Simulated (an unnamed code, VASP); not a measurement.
# GeMoWC in two plane-wave programs

One calculation is typed for both programs; each brings its own data sets and cutoff. How far apart do they land? The cell is invented: As first built, before any earlier steps moved the atoms: it takes the MoWC2 structure with some of its atoms replaced by other elements, volume scaled by an estimate. It may not be a known or stable phase. The cell comes out of the VASP series on this material, whose earlier steps may have relaxed, scaled or displaced it; both programs get it as it stands.

Program: the unnamed code. Level of theory: plane waves, with VASP 6.6.1 beside it; single point at PBE. Results are calculated unless marked as measured.

**1. Starting point**

The structure is orthorhombic, space group Pmm2 (No. 25). Conventional cell: a = 2.897 Å, b = 2.964 Å, c = 6.372 Å, α = 90.00°, β = 90.00°, γ = 90.00°. W has 2 C at 2.15 Å and 4 Ge at 2.72 Å nearest. Nearest to Mo lie 4 C at 2.21 Å and 2 Ge at 2.68 Å. Ge has 2 Mo at 2.68 Å and 4 W at 2.72 Å and 4 Ge at 2.90 to 2.96 Å nearest. C has 2 W at 2.15 Å and 4 Mo at 2.21 Å nearest. As first built, before any earlier steps moved the atoms: sites of the MoWC2 structure (space group 25) filled with other elements, volume scaled by an estimate. Farther neighbours are not listed.

As a file:

```xyz
4
Lattice="2.8971 0.0000 0.0000 0.0000 2.9640 0.0000 0.0000 0.0000 6.3718" Properties=species:S:1:pos:R:3 pbc="T T T"
W     1.4486    0.0000    4.7625
Mo    1.4486    1.4820    0.7486
Ge    0.0000    1.4820    3.0041
C     0.0000    0.0000    6.3521
```

**2. VASP: single point, PBE**

A single point gives forces, pressure and levels at one fixed geometry, so differences don't come from the geometry; what else differs is listed under the comparison.

Lines of VASP's logs that name or quote its potential files are left out.

The input, INCAR:

```
SYSTEM = GeMoWC
PREC = Accurate
ENCUT = 520
EDIFF = 1E-06
NELM = 100
ISMEAR = -1
SIGMA = 0.05
LREAL = .FALSE.
ALGO = Normal
GGA = PE
LORBIT = 11
LWAVE = .FALSE.
LCHARG = .TRUE.
ISIF = 2
LELF = .TRUE.
LVHAR = .TRUE.
```

The input, POSCAR:

```
GeMoWC
1.0
    2.8971411168      0.0000000000      0.0000000000
    0.0000000000      2.9640170783      0.0000000000
    0.0000000000      0.0000000000      6.3717863953
W Mo Ge C
1 1 1 1
Direct
    0.5000000000      0.0000000000      0.7474401814
    0.5000000000      0.5000000000      0.1174822037
    0.0000000000      0.5000000000      0.4714679386
    0.0000000000      0.0000000000      0.9969116663
```

The input, KPOINTS:

```
Automatic mesh
0
Gamma
7 7 3
0 0 0
```

Potentials, in the order of the species: W, Mo_sv, Ge_d and C (PBE family, release 64).

Run with:

```sh
$ mpirun -np 2 vasp_std
```

Numbers of over 12 decimals in the logs are rounded to 6 here.

The program printed:

```text
[banner, memory and clock lines left out]
running    2 mpi-ranks, on    1 nodes
 distrk:  each k-point on    2 cores,    1 groups
 distr:  one band on    1 cores,    2 groups

 POSCAR found type information on POSCAR W MoGeC
 POSCAR found :  4 types and       4 ions
 LDA part: xc-table for (Slater+PW92), standard interpolation
 POSCAR, INCAR and KPOINTS ok, starting setup
 FFT: planning ... GRIDC
 FFT: planning ... GRID_SOFT
 FFT: planning ... GRID
 WAVECAR not read
 entering main loop
       N       E                     dE             d eps       ncg     rms          rms(c)
DAV:   1     0.352615001031E+03    0.35262E+03   -0.20508E+04  1856   0.335E+03
DAV:   2    -0.168290207859E+01   -0.35430E+03   -0.34669E+03  1648   0.783E+02
DAV:   3    -0.396031622362E+02   -0.37920E+02   -0.37462E+02  1960   0.157E+02
DAV:   4    -0.410324929233E+02   -0.14293E+01   -0.14238E+01  1736   0.331E+01
DAV:   5    -0.410774249933E+02   -0.44932E-01   -0.44911E-01  2160   0.573E+00    0.342E+01
DAV:   6    -0.371842401226E+02    0.38932E+01   -0.25542E+01  1920   0.240E+01    0.109E+01
DAV:   7    -0.370563985019E+02    0.12784E+00   -0.23661E+00  1968   0.949E+00    0.609E+00
DAV:   8    -0.372344192515E+02   -0.17802E+00   -0.32485E+00  2112   0.668E+00    0.417E+00
DAV:   9    -0.369756996434E+02    0.25872E+00   -0.14816E+00  2136   0.446E+00    0.531E-01
DAV:  10    -0.369701101285E+02    0.55895E-02   -0.44762E-02  1944   0.117E+00    0.264E-01
DAV:  11    -0.369697414815E+02    0.36865E-03   -0.61540E-03  2144   0.446E-01    0.160E-01
DAV:  12    -0.369696730382E+02    0.68443E-04   -0.92433E-04  1896   0.184E-01    0.416E-02
DAV:  13    -0.369696667667E+02    0.62715E-05   -0.77819E-05  1952   0.578E-02    0.178E-02
DAV:  14    -0.369696658764E+02    0.89025E-06   -0.11122E-05  1816   0.176E-02    0.576E-03
DAV:  15    -0.369696655125E+02    0.36389E-06   -0.14132E-06  1232   0.720E-03
   1 F= -.36969666E+02 E0= -.36960150E+02  d E =-.190303E-01
```

Parts of OUTCAR (step 2):

```text
ion  position               nearest neighbor table
   1  0.500  0.000  0.747-   4 2.15   4 2.15   3 2.72   3 2.72   3 2.72   3 2.72   2 2.78   2 2.78

  LATTYP: Found a simple orthorhombic cell.
 ALAT       =     2.8971411168
 B/A-ratio  =     1.0230834325
 C/A-ratio  =     2.1993358758

 Subroutine GETGRP returns: Found  4 space group operations
 (whereof  4 operations were pure point group operations)

The static configuration has the point symmetry C_2v.

 Found     32 irreducible k-points:

   k-points           NKPTS =     32   k-points in BZ     NKDIM =     32   number of bands    NBANDS=     24

   dimension x,y,z NGX =    24 NGY =   24 NGZ =   48
   dimension x,y,z NGXF=    48 NGYF=   48 NGZF=   96

   ENCUT  =  520.0 eV  38.22 Ry    6.18 a.u.   5.39  5.51 11.85*2*pi/ulx,y,z

   NELECT =      38.0000    total number of electrons

 k-points in reciprocal lattice and weights: Automatic mesh
   0.00000000  0.00000000  0.00000000       0.007
   0.14285714  0.00000000  0.00000000       0.014
   0.28571429  0.00000000  0.00000000       0.014
   0.42857143  0.00000000  0.00000000       0.014
   0.00000000  0.14285714  0.00000000       0.014
   0.14285714  0.14285714  0.00000000       0.027
   0.28571429  0.14285714  0.00000000       0.027
   0.42857143  0.14285714  0.00000000       0.027
   0.00000000  0.28571429  0.00000000       0.014
[...]
0.28571429  0.42857143  0.33333333       0.054
   0.42857143  0.42857143  0.33333333       0.054

 average (electrostatic) potential at core
       1 -36.6072       2 -72.6211       3 -70.0296       4 -45.8303

 E-fermi :   9.1571

 k-point     1 :       0.0000    0.0000    0.0000
  band No.  band energies     occupation
    ...
     14       5.4554      2.00000
     15       6.0082      2.00000
     16       6.1368      2.00000
     17       6.3908      2.00000
     18       8.2032      2.00000
     19      10.5672      0.00000
     20      10.6345      0.00000
     21      10.7807      0.00000
     22      11.9170      0.00000
     23      11.9194      0.00000
    ...

 k-point     2 :       0.1429    0.0000    0.0000
  band No.  band energies     occupation
    ...
     15       5.8639      2.00000
     16       6.3480      2.00000
     17       6.8451      2.00000
     18       8.3337      2.00000
     19       9.0976      1.53410
     20      10.2606      0.00000
     21      10.9677      0.00000
     22      11.0182      0.00000
     23      11.5237      0.00000
     24      13.2683      0.00000

 k-point     3 :       0.2857    0.0000    0.0000
  band No.  band energies     occupation
    ...
     15       5.9356      2.00000
     16       6.1060      2.00000
     17       7.2643      2.00000
     18       8.4881      2.00000
     19       8.6197      1.99996
     20       9.8093      0.00000
     21       9.9588      0.00000
     22      10.6781      0.00000
     23      11.6275      0.00000
     24      12.0995      0.00000

  Total       -0.0187252      0.0048653     -0.0122462      0.0000000      0.0000000      0.0000000
  in kB       -0.5483088      0.1424655     -0.3585914      0.0000000      0.0000000      0.0000000
  external PRESSURE =      -0.2548115 kB  Pullay stress =       0.0000000 kB

  energy-cutoff  :      520.00
  volume of cell :       54.72
      direct lattice vectors                 reciprocal lattice vectors
     2.897141117  0.000000000  0.000000000     0.345167860  0.000000000  0.000000000
     0.000000000  2.964017078  0.000000000     0.000000000  0.337379972  0.000000000
     0.000000000  0.000000000  6.371786395     0.000000000  0.000000000  0.156941859

 POSITION                                       TOTAL-FORCE (eV/Angst)
 -----------------------------------------------------------------------------------
      1.44857      0.00000      4.76253         0.000000      0.000000     -0.005443
      1.44857      1.48201      0.74857         0.000000      0.000000      0.008415
      0.00000      1.48201      3.00409         0.000000      0.000000     -0.008684
      0.00000      0.00000      6.35211         0.000000      0.000000      0.005712
 -----------------------------------------------------------------------------------
    total drift:                                0.000000     -0.000000     -0.000715

  FREE ENERGIE OF THE ION-ELECTRON SYSTEM (eV)
  ---------------------------------------------------
  free  energy   TOTEN  =       -36.9696655125 eV

  energy  without entropy=      -36.9506352011  energy(sigma->0) =      -36.96015036

 total charge
# of ion       s       p       d       tot
------------------------------------------
    1        0.608   0.674   4.261   5.543
    2        2.305   6.218   3.999  12.522
    3        1.122   1.249  10.072  12.443
    4        0.869   1.510   0.000   2.380
--------------------------------------------------
tot          4.905   9.651  18.332  32.888

[... 3 further parts left out ...]
```

The run ends at a pressure of -0.03 GPa, with forces up to 0.0087 eV/Å.

**3. The unnamed code: single point, PBE**

The unnamed code runs on its default PAW (the set named soft_2) files.

The same cell, functional, mesh and smearing now go to the unnamed code, which takes its cutoff from its data sets.

The input, input.yaml:

```yaml
crystal:
  lattice:
    - [2.8971411168, 0.0, 0.0]
    - [0.0, 2.9640170783, 0.0]
    - [0.0, 0.0, 6.3717863953]
  atoms:
    - { symbol: W, position: [0.5, 0.0, 0.7474401814] }
    - { symbol: Mo, position: [0.5, 0.5, 0.1174822037] }
    - { symbol: Ge, position: [0.0, 0.5, 0.4714679386] }
    - { symbol: C, position: [0.0, 0.0, 0.9969116663] }
hamiltonian:
  xc: pbe
  pseudopotentials: { kind: paw }
kpoints:
  mp_grid: { grid: [7, 7, 3] }
scf:
  occupations: { method: fermi_dirac, width: 0.05 }
  n_extra_bands: 5
output:
  forces: true
  stress: true
  eigenvalues: true
```

Run with:

```sh
$ dft run input.yaml --threads 2 --pin off --max-ram 4608MiB --backend cpu --events-out ev --progress --plain --runs-dir out
```

The program printed:

```text
scf.n_extra_bands = 5 over 23 filled bands (N_el = 46.0): the run solves 28 bands
Engine: dft, aarch64-unknown-linux-gnu
Pseudopotentials: kind: paw
Pseudopotential: W, paw, valence charge 14, recommended cutoff 420 eV (normal), W.paw
Pseudopotential: Mo, paw, valence charge 14, recommended cutoff 420 eV (normal), Mo.paw
Pseudopotential: Ge, paw, valence charge 14, recommended cutoff 420 eV (normal), Ge.paw
Pseudopotential: C, paw, valence charge 4, recommended cutoff 420 eV (normal), C.paw
Functional definition: PBE
  parameter kappa = 0.804
  parameter beta = 0.066725
  exchange = pbe_x(kappa = kappa, mu = beta*pi^2/3)
  correlation = pbe_c(beta = beta)
Crystal: 4 atoms, lattice volume = 54.716 Å³
Basis set: ecut = 420 eV, 1061 PW (Γ), exchange–correlation on 40×40×90 points (8 copies of the dense FFT grid, shifted against one another)
Bands: 28, of which v1, the nominal top of the filled ones, is band 23 counted from 1 (22 counted from 0)
Symmetry: 4 space group operations
Space group: Pmm2 (ITA 25), of the structure as read, at distance tolerance 3.8e-5 Å
k-points: 32 of 147 (time reversal used)
Non-local potential: W, projectors of the file, l = 0: 3, l = 1: 2, l = 2: 2, l = 3: 1
Non-local potential: Mo, projectors of the file, l = 0: 3, l = 1: 2, l = 2: 2, l = 3: 1
Non-local potential: Ge, projectors of the file, l = 0: 2, l = 1: 2, l = 2: 3, l = 3: 1
Non-local potential: C, projectors of the file, l = 0: 2, l = 1: 2, l = 2: 1
PAW form: soft (Blöchl's): semilocal exchange-correlation on the pseudo side does not see the compensation charge
PAW one-centre angular grid: W, 590 points (default); XC on 64 Gauss nodes
PAW one-centre angular grid: Mo, 590 points (default); XC on 64 Gauss nodes
PAW one-centre angular grid: Ge, 590 points (default); XC on 64 Gauss nodes
PAW one-centre angular grid: C, 110 points (default); XC on 64 Gauss nodes
Initial density: superposition of atomic densities (neutral atoms: chi_scale 0, normalization atom), corrected by the library's trained network
Initial wavefunctions: pseudopotential atomic-orbital guess
Functional: x = pbe(κ = 0.804, μ = 0.219515), c = pbe(β = 0.066725)
SCF iter   1: F=—  HF=-19886.058795 eV  |F-HF|=—  |Δ(HF+E_count)|=         —  Δρ=9.34e-3  dr2=2.94e-2  ethr=1.77e-3  ⟨swp⟩=5.7  Hψ=4002  notcnv=0
preconditioner: auto → Kerker (q_TF=auto, 2.651 Å⁻¹)  [metal: Δε(μ)=0.042 eV  Ē_g=13.475 eV  σ=0.050 eV  W_gap=0.20  n_scr=16 (ndim 8)  ℏωp=27.5 eV  f_vac=0.000  D(μ)=2.36/eV (n_scr^D=16)]
SCF iter   2: F=—  HF=-19886.058419 eV  |F-HF|=—  |Δ(HF+E_count)|=   3.76e-4  Δρ=5.26e-3  dr2=9.41e-3  ethr=6.39e-5  ⟨swp⟩=1.0  Hψ=1152  notcnv=0
SCF iter   3: F=—  HF=-19886.058723 eV  |F-HF|=—  |Δ(HF+E_count)|=   3.04e-4  Δρ=6.62e-4  dr2=1.98e-4  ethr=2.05e-5  ⟨swp⟩=2.3  Hψ=1425  notcnv=0
SCF iter   4: F=—  HF=-19886.058735 eV  |F-HF|=—  |Δ(HF+E_count)|=   1.16e-5  Δρ=2.11e-4  dr2=1.51e-5  ethr=4.31e-7  ⟨swp⟩=2.0  Hψ=1359  notcnv=0
SCF iter   5: F=—  HF=-19886.058774 eV  |F-HF|=—  |Δ(HF+E_count)|=   3.89e-5  Δρ=8.74e-5  dr2=3.33e-6  ethr=3.29e-8  ⟨swp⟩=2.0  Hψ=1332  notcnv=0
SCF iter   6: F=—  HF=-19886.058774 eV  |F-HF|=—  |Δ(HF+E_count)|=   2.23e-7  Δρ=2.04e-5  dr2=2.11e-7  ethr=7.24e-9  ⟨swp⟩=2.8  Hψ=1386  notcnv=0
SCF iter   7: F=-19886.058774 eV  HF=-19886.058774 eV  |F-HF|=1.10e-9  |Δ(HF+E_count)|=   1.73e-8  Δρ=5.22e-6  dr2=1.71e-8  ethr=2.17e-10  ⟨swp⟩=4.5  Hψ=2885  notcnv=0
SCF 1 converged in 7 iterations: F = -19886.058774 eV  dr2 = 1.71e-8
  greatest PAW one-centre occupation: 1.000 electrons in one spin orbital (limit 2), on the W atom at site 0 (counted from 0), in its partial waves of l = 0
SCF converged after 7 iterations
Free energy (F): -19886.058774 eV
Harris-Foulkes:  -19886.058774 eV  (|F-HF|=1.10e-9)
Internal energy: -19886.039884 eV  (E = F + TS)
E sigma→0 (E₀):  -19886.049329 eV
Entropy (-TS):   -0.018890 eV (-4.723 meV/atom)
Fermi energy:    17.744220 eV
--- Per-component energies (eV) ---
  E_band       = -233.457246
  E_kinetic    = 1093.115715
  E_local      = -3653.749435  (includes V_loc(G=0)·N_el)
  E_nonlocal   = 588.776751
  E_hartree    = 1460.212944
  E_xc         = -574.995191
  E_vxc        = -593.410132  (∫ρ·V_xc dr)
  E_paw        = -13882.850357  (= ΣΔE_a)
  E_vpaw       = -588.613226  (= ΣTr[D̂ρ^β])
  E_aug_tail   = 0.000299  (compensation charges beyond the density's cutoff)
  E_ewald      = -4916.550610
  E_smearing   = -0.018890  (= −TS)
  E_closure    = -0.000000  (closes the sum)
  Σ components = -19886.058774   (vs F -19886.058774, Δ=0.00e0)
--- Forces (eV/Å), atoms counted from 1 ---
  atom   1  W      0.00000000     0.00000000     0.03855773
  atom   2  Mo     0.00000000     0.00000000     0.04407265
  atom   3  Ge     0.00000000     0.00000000    -0.06616715
  atom   4  C      0.00000000     0.00000000    -0.01642743
  max |Σ_I F_I| component: 3.58e-5 eV/Å
--- Stress (GPa, compression-positive) ---
        0.209905       0.000000       0.000000
        0.000000       0.342099       0.000000
        0.000000       0.000000       0.169713
  P = ⅓ Tr σ = 0.2406 GPa (2.406 kbar)
--- Band table (eV; the first three rows and the last of 32) ---
  k-point 0: bands = [... 19 lower, 14.7201, 14.9670, 16.7905, 19.1528, 19.2190, 19.3708, 20.5015, 20.5324, ... 1 higher]
  k-point 1: bands = [... 19 lower, 15.0265, 15.0472, 16.6594, 18.6458, 18.7760, 19.2207, 20.5298, 20.7004, ... 1 higher]
  k-point 2: bands = [... 19 lower, 14.5688, 15.2457, 16.9744, 18.4253, 18.4865, 19.3187, 19.8859, 19.9599, ... 1 higher]
  k-point 31: bands = [... 19 lower, 14.6973, 15.3869, 16.7058, 17.7302, 19.3374, 19.6008, 19.9120, 21.1675, ... 1 higher]
```

Elapsed: 2.5 s, on 2 threads of Arm Neoverse V2, shared host; peak memory 0.34 GiB.

The run ends at a pressure of 0.24 GPa, with forces up to 0.066 eV/Å.

**4. Differences**

Known differences besides the PAW data sets themselves: the data sets hold 46 valence electrons in the unnamed code (default PAW (the set named soft_2) files) and 38 in VASP; the cutoff is 420 eV in the unnamed code and 520 eV in VASP; VASP leaves aspherical gradient terms in its spheres out (LASPH is not set), the unnamed code keeps them. Total energies have different zeros and are not compared.

Compared:

```csv
quantity,unnamed code,VASP,difference
pressure (GPa),0.24,-0.03,+0.27
```

At this near-relaxed geometry the largest component of a force difference is 57 meV/Å. The unnamed code's pressure holds a Pulay correction of 0.14 GPa; VASP's holds none.

**5. Further runs**

The difference is large enough to ask for its cause, so further runs change the set-up of one program at a time, as the table lists.

```csv
run,r.m.s. force difference (meV/Å)
as above,24
The unnamed code's larger PAW set (cutoff 880 eV),25
norm-conserving potentials (cutoff 1116 eV),24
```

Wall times of the further runs, in the table's order: the unnamed code 17 s and the unnamed code 17 s, on 2 threads of Arm Neoverse V2, shared host.

**6. Results**

```
r.m.s. force difference (single point, PBE) : 24 meV/Å
```

What this shows: The r.m.s. force difference is 24 meV/Å (single point, PBE), beyond the 12 meV/Å picked in this series as the mark of a large difference. For single point, PBE: no further run halves the r.m.s. force difference; only the unnamed code's side was varied, and the unnamed code's runs with other potentials lie closer to each other than to VASP, which for this quantity points to VASP's side; this was not tested here. Differences of this kind measure data sets and numerical settings, not the functional's error against experiment.

[Lines on the potential files, build, host, timing and source positions are cut from VASP's logs without a mark.]

[Logs are printed without paths, hosts, clocks, repeated set-up lines and the standing remarks that a program may print on its own settings, such as how far it seeks lower states.]

[Hosts, paths, dates, database ids (printed as entryN), source tags and the programs' standing remarks are cut or masked in the printed files.]
